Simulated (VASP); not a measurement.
# HfTe2 in VASP: further runs

One slab, HfTe2, is run at these levels: LDA; tasks: relaxation of cell and atoms.

All numbers are computed with VASP 6.6.1; they aren't measurements. Logs are shortened: lines on timing, memory, paths and dates and some standing lists are left out, and cuts for length are marked.

## 1. The structure

The cell holds a slab with vacuum, 3 atoms: a = 3.992 Å, b = 3.992 Å, c = 21.478 Å, α = 90.00°, β = 90.00°, γ = 120.00°.

## 2. Relaxation of cell and atoms, LDA

INCAR

```
PREC = Accurate
ENCUT = 600
EDIFF = 1E-6
ISMEAR = 0
SIGMA = 0.03
LREAL = F
LASPH = T
NELM = 80
ALGO = Normal
ISIF = 3
LWAVE = F
LCHARG = F
IBRION = 2
NSW = 90
EDIFFG = -0.01
LATTICE_CONSTRAINTS = .TRUE. .TRUE. .FALSE.
```

KPOINTS

```
Automatic mesh
0
Gamma
  9 9 1
```

POSCAR

```
HfTe2
1.0
    3.9924001500      0.0000000000      0.0000000000
   -1.9962000800      3.4575199500      0.0000000000
    0.0000000000      0.0000000000     21.4782157400
Te Hf
2 1
Direct
    0.6666666700      0.3333333400      0.4190292200
    0.3333333300      0.6666666600      0.5809707800
    0.0000000000      0.0000000000      0.5000000000
```

Potentials or basis: VASP PAW LDA potentials, release 64 (Te, Hf_pv).

Run with:

```console
cat potpaw_LDA.64/Te/POTCAR potpaw_LDA.64/Hf_pv/POTCAR > POTCAR
mpirun -np 1 vasp_std > vasp.out
```

OUTCAR:

```text
PREC = Accurate
   ENCUT = 600
   EDIFF = 1E-6
   ISMEAR = 0
   LREAL = F
   LASPH = T
   NELM = 80
   ISIF = 3
   IBRION = 2
   NSW = 90
   EDIFFG = -0.01

 ion  position               nearest neighbor table
   1  0.667  0.333  0.419-   3 2.89   3 2.89   3 2.89
   2  0.333  0.667  0.581-   3 2.89   3 2.89   3 2.89
   3  0.000  0.000  0.500-   2 2.89   1 2.89   1 2.89   2 2.89   1 2.89   2 2.89

  LATTYP: Found a hexagonal cell.
 ALAT       =     3.9924001500
 C/A-ratio  =     5.3797753063

  Lattice vectors:

 A1 = (   3.9924001500,   0.0000000000,   0.0000000000)
 A2 = (  -1.9962000800,   3.4575199500,   0.0000000000)
 A3 = (   0.0000000000,   0.0000000000,  21.4782157400)

Analysis of symmetry for initial positions (statically):
=====================================================================
 Subroutine PRICEL returns:
 Original cell was already a primitive cell.

 Routine SETGRP: Setting up the symmetry group for a
 hexagonal supercell.

 Subroutine GETGRP returns: Found 12 space group operations
 (whereof 12 operations were pure point group operations)
 out of a pool of 24 trial point group operations.

The static configuration has the point symmetry D_3d.

Analysis of symmetry for dynamics (positions and initial velocities):
=====================================================================
 Subroutine PRICEL returns:
 Original cell was already a primitive cell.

 Routine SETGRP: Setting up the symmetry group for a
 hexagonal supercell.

 Subroutine GETGRP returns: Found 12 space group operations
 (whereof 12 operations were pure point group operations)
 out of a pool of 24 trial point group operations.

The dynamic configuration has the point symmetry D_3d.

 Subroutine INISYM returns: Found 12 space group operations
 (whereof 12 operations are pure point group operations),
 and found     1 'primitive' translations

----------------------------------------------------------------------------------------

                                     Primitive cell

  volume of cell :     296.4811

  direct lattice vectors                    reciprocal lattice vectors
     3.992400150  0.000000000  0.000000000     0.250475895  0.144612326  0.000000000
    -1.996200080  3.457519950  0.000000000     0.000000000  0.289224651  0.000000000
     0.000000000  0.000000000 21.478215740     0.000000000  0.000000000  0.046558802

  length of vectors
     3.992400150  3.992400151 21.478215740     0.289224651  0.289224651  0.046558802
[... 80 lines left out ...]
   PSTRESS=    0.0 pullay stress
   NELECT =      22.0000    total number of electrons
   NUPDOWN=      -1.0000    fix difference up-down
   EMIN   =  10.00;   EMAX   =-10.00  energy-range for DOS
   EFERMI =   0.00;   METHOD = LEGACY
   ISMEAR =     0;   SIGMA  =   0.03  broadening in eV -4-tet -1-fermi 0-gaus
   EFERMI_NEDOS =   21; number of points for ismear=-14 and -15
   IALGO  =     38    algorithm
   IMIX   =      4    mixing-type and parameters
     AMIX     =   0.40;   BMIX     =  1.00
     AMIX_MAG =   1.60;   BMIX_MAG =  1.00
  volume/ion in A,a.u.               =      98.83       666.92
  Fermi-wavevector in a.u.,A,eV,Ry     =   0.687939  1.300017  6.439098  0.473260
  Thomas-Fermi vector in A             =   1.768597
   LORBIT       =      0    0 simple, 1 ext, 2 COOP (PROOUT), +10 PAW based schemes
   GGA     = CA    functional components
   LHFCALC =     F    Hartree Fock is set to
   AEXX    =    0.0000 exact exchange contribution
   IVDW    =     0    specifies the selected vdW correction
   LEPSILON=     F    determine dielectric tensor
   LRPA    =     F    only Hartree local field effects (RPA)
 conjugate gradient relaxation of ions
 non-spin polarized calculation
 Gauss-broadening in eV      SIGMA  =   0.03
  energy-cutoff  :      600.00
  volume of cell :      296.48
 maximum number of plane-waves:      9917
 NGX is ok and might be reduce to    32
   NGX = 15   NGY = 15   NGZ = 85

--------------------------------------- Ionic step        1  -------------------------------------------

 number of electron      21.9999999 magnetization

 Free energy of the ion-electron system (eV)
  ---------------------------------------------------
  ext. energy  EPLUGINS =         0.00000000
  ---------------------------------------------------
  free energy    TOTEN  =       -20.44222106 eV

  energy without entropy =      -20.44107837  energy(sigma->0) =      -20.44164971

------------------------ aborting loop because EDIFF is reached ----------------------------------------

  FORCE on cell =-STRESS in cart. coord.  units (eV):
  Direction    XX          YY          ZZ          XY          YZ          ZX
  --------------------------------------------------------------------------------------
  -------------------------------------------------------------------------------------
  Total       -2.3556201     -2.3556201     -1.2687566      0.0000000      0.0000000      0.0000000
  in kB      -12.7297206    -12.7297206     -6.8563335      0.0000000      0.0000000      0.0000000
  external PRESSURE =     -10.7719249 kB  Pullay stress =       0.0000000 kB
[... 92 lines left out ...]
  FREE ENERGIE OF THE ION-ELECTRON SYSTEM (eV)
  ---------------------------------------------------
  free  energy   TOTEN  =       -20.5081410098 eV

  energy  without entropy=      -20.5069983222  energy(sigma->0) =      -20.50756967

[... ionic steps 4 to 11 ...]

--------------------------------------- Ionic step       12  -------------------------------------------

 number of electron      21.9999999 magnetization

------------------------ aborting loop because EDIFF is reached ----------------------------------------
[... 69 lines left out ...]
--------------------------------------- Ionic step       14  -------------------------------------------

 number of electron      21.9999999 magnetization

 Free energy of the ion-electron system (eV)
  ---------------------------------------------------
  ext. energy  EPLUGINS =         0.00000000
  ---------------------------------------------------
  free energy    TOTEN  =       -20.51727720 eV

  energy without entropy =      -20.51609247  energy(sigma->0) =      -20.51668483

 E-fermi :  -1.5733     XC(G=0):  -3.6660

 val. band max:       -1.6760142820   @ k =   0.4444   0.0000   0.0000
 cond. band min:      -1.5637972555   @ k =   0.1111  -0.0000   0.0000
 fundamental gap:      0.1122170266
 Fermi energy:        -1.5732576195

 k-point     1 :       0.0000    0.0000    0.0000
  band No.  band energies     occupation
      1     -32.6806      2.00000
      2     -32.6648      2.00000
      3     -32.6648      2.00000
      4     -13.8173      2.00000
      5     -12.7599      2.00000
      6      -6.2937      2.00000
      7      -3.4690      2.00000
      8      -3.4690      2.00000
      9      -3.1665      2.00000
     10      -0.8791      0.00000
     11      -0.8791      0.00000
     12      -0.6774      0.00000
     13      -0.5590      0.00000
     14      -0.5590      0.00000
[... 227 lines left out ...]
  FREE ENERGIE OF THE ION-ELECTRON SYSTEM (eV)
  ---------------------------------------------------
  free  energy   TOTEN  =       -20.5172772016 eV

  energy  without entropy=      -20.5160924676  energy(sigma->0) =      -20.51668483

 reached required accuracy - stopping structural energy minimisation
```

CONTCAR:

```text
HfTe2
   1.00000000000000
     3.8287636412904096    0.0000000002302464    0.0000000000000000
    -1.9143818252408711    3.3158065765939875    0.0000000000000000
     0.0000000000000000    0.0000000000000000   21.4782157399999996
  Te              Hf
     2     1
Direct
     0.6666666699999979    0.3333333400000029    0.4171103128675113
     0.3333333300000021    0.6666666599999971    0.5828896871324888
     0.0000000000000000    0.0000000000000000    0.5000000000000000

  0.00000000E+00  0.00000000E+00  0.00000000E+00
  0.00000000E+00  0.00000000E+00  0.00000000E+00
  0.00000000E+00  0.00000000E+00  0.00000000E+00
```

It took 7.8 min on 1 thread of Intel Xeon 6975P-C (Granite Rapids), shared host; peak memory 0.39 GiB.

What came out:

| Property | Result |
| --- | --- |
| Free energy | -20.5173 eV |
| Relaxed volume | 90.89 Å³/atom |
| Relaxed cell | a = 3.829 Å, b = 3.829 Å, c = 21.478 Å, α = 90.00°, β = 90.00°, γ = 120.00° |
| Space group after relaxing (to 0.05 Å) | P-3m1 (No. 164) |
| Energy gained by relaxing | 25.0 meV/atom |
| Ionic steps | 14 |
| Largest force after relaxing | 0.005 eV/Å |
| Band gap on the k mesh | none (metal or under the smearing width) |

Forces on the atoms (eV/Å):
```
Te   0.000  0.000 -0.005
Te   0.000  0.000  0.005
Hf   0.000  0.000  0.000
```

Step by step:
```
step  energy change (eV)  largest force (eV/Å)  pressure (GPa)  volume (Å³)
   1              0.0000                0.3631           -1.08       296.48
   2             -0.0482                0.4705            0.75       274.44
   3             -0.0659                0.1572            0.08       281.66
   4             -0.0680                0.1159            0.06       280.78
   5             -0.0709                0.0265           -0.02       278.30
   6             -0.0731                0.1378           -0.21       273.38
   7             -0.0729                0.0107           -0.13       276.19
   8             -0.0738                0.0700           -0.18       274.78
   9             -0.0748                0.0457           -0.06       272.55
  10             -0.0748                0.0432           -0.05       272.37
  11             -0.0748                0.0372           -0.03       272.00
  12             -0.0748                0.0423           -0.04       272.30
  13             -0.0749                0.0318           -0.01       272.39
  14             -0.0751                0.0047            0.00       272.68
```

Final structure:
```
Te Hf
1.0
     3.82876    0.00000    0.00000
    -1.91438    3.31581    0.00000
     0.00000    0.00000   21.47822
Te Hf
2 1
Cartesian
  1.9144 1.1053 8.9588
  0.0000 2.2105 12.5194
  0.0000 0.0000 10.7391
```

The run has no spin-orbit coupling, so splittings on Hf, Te are missing.

## 3. Relaxation of cell and atoms, LDA

This run uses another cell than the first one, of 90.89 Å³/atom, 0.920 times its volume.

Changes to INCAR since step 2:

```diff
@@ -2,3 +2,3 @@
 ENCUT = 600
-EDIFF = 1E-6
+EDIFF = 1E-7
 ISMEAR = 0
@@ -14,3 +14,3 @@
 NSW = 90
-EDIFFG = -0.01
+EDIFFG = -0.005
 LATTICE_CONSTRAINTS = .TRUE. .TRUE. .FALSE.
```

KPOINTS is that of step 2.

POSCAR

```
HfTe2                                   
1.0
    3.8287636413      0.0000000002      0.0000000000
   -1.9143818252      3.3158065766      0.0000000000
    0.0000000000      0.0000000000     21.4782157400
  Te              Hf            
     2     1
Direct
     0.6666666699999979    0.3333333400000029    0.4171103128675113
     0.3333333300000021    0.6666666599999971    0.5828896871324888
     0.0000000000000000    0.0000000000000000    0.5000000000000000
```

Potentials or basis: VASP PAW LDA potentials, release 64 (Te, Hf_pv).

Run with:

```console
cat potpaw_LDA.64/Te/POTCAR potpaw_LDA.64/Hf_pv/POTCAR > POTCAR
mpirun -np 1 vasp_std > vasp.out
```

OUTCAR:

```text
PREC = Accurate
   ENCUT = 600
   EDIFF = 1E-7
   ISMEAR = 0
   LREAL = F
   LASPH = T
   NELM = 80
   ISIF = 3
   IBRION = 2
   NSW = 90
   EDIFFG = -0.005

 ion  position               nearest neighbor table
   1  0.667  0.333  0.417-   3 2.84   3 2.84   3 2.84
   2  0.333  0.667  0.583-   3 2.84   3 2.84   3 2.84
   3  0.000  0.000  0.500-   2 2.84   1 2.84   1 2.84   2 2.84   1 2.84   2 2.84

  LATTYP: Found a hexagonal cell.
 ALAT       =     3.8287636413
 C/A-ratio  =     5.6097000892

  Lattice vectors:
[... 395 lines left out ...]

  FORCE on cell =-STRESS in cart. coord.  units (eV):
  Direction    XX          YY          ZZ          XY          YZ          ZX
  --------------------------------------------------------------------------------------
  -------------------------------------------------------------------------------------
  Total        0.0147057      0.0147057      0.0107321     -0.0000000      0.0000000      0.0000000
  in kB        0.0864074      0.0864074      0.0630592     -0.0000000      0.0000000      0.0000000
  external PRESSURE =       0.0786247 kB  Pullay stress =       0.0000000 kB

 VOLUME and BASIS-vectors are now :
 -----------------------------------------------------------------------------
  energy-cutoff  :      600.00
  volume of cell :      272.68
      direct lattice vectors                 reciprocal lattice vectors
     3.828763641  0.000000000  0.000000000     0.261180917  0.150792873  0.000000000
    -1.914381825  3.315806577  0.000000000    -0.000000000  0.301585746  0.000000000
     0.000000000  0.000000000 21.478215740     0.000000000  0.000000000  0.046558802

 POSITION                                       TOTAL-FORCE (eV/Angst)
 -----------------------------------------------------------------------------------
      1.91438      1.10527      8.95879         0.000000     -0.000000     -0.004433
     -0.00000      2.21054     12.51943        -0.000000      0.000000      0.004433
      0.00000      0.00000     10.73911         0.000000      0.000000      0.000000
 -----------------------------------------------------------------------------------
    total drift:                               -0.000000      0.000000      0.000000

  FREE ENERGIE OF THE ION-ELECTRON SYSTEM (eV)
  ---------------------------------------------------
  free  energy   TOTEN  =       -20.5169127861 eV

  energy  without entropy=      -20.5157273683  energy(sigma->0) =      -20.51632008

 reached required accuracy - stopping structural energy minimisation
```

Run time: 1.7 min. Hardware: 1 thread of Intel Xeon 6975P-C (Granite Rapids), shared host; peak memory 0.37 GiB.

Results:

```
Free energy                  : -20.5169 eV
Largest force after relaxing : 0.004 eV/Å
Band gap on the k mesh       : none (metal or under the smearing width)
```

Forces on the atoms (eV/Å):
```
Te   0.000  0.000 -0.004
Te   0.000  0.000  0.004
Hf   0.000  0.000  0.000
```

Final structure:
```yaml
crystal:
  lattice:
    - [3.82876, 0.00000, 0.00000]
    - [-1.91438, 3.31581, 0.00000]
    - [0.00000, 0.00000, 21.47822]
  atoms:
    - { symbol: Te, position: [0.66667, 0.33333, 0.41711] }
    - { symbol: Te, position: [0.33333, 0.66667, 0.58289] }
    - { symbol: Hf, position: [0.00000, 0.00000, 0.50000] }
```

Levels at points of the mesh, in eV from the Fermi level:
```
           k point  band 8  band 9  band 10  band 11  band 12  band 13  band 14  band 15
(0.00, 0.00, 0.00)   -1.90   -1.59     0.69     0.69     0.90     1.01     1.01     4.05
```

Caveat: the relaxation stopped at its first step, so nothing moved. The run has no spin-orbit coupling, so splittings on Hf, Te are missing.
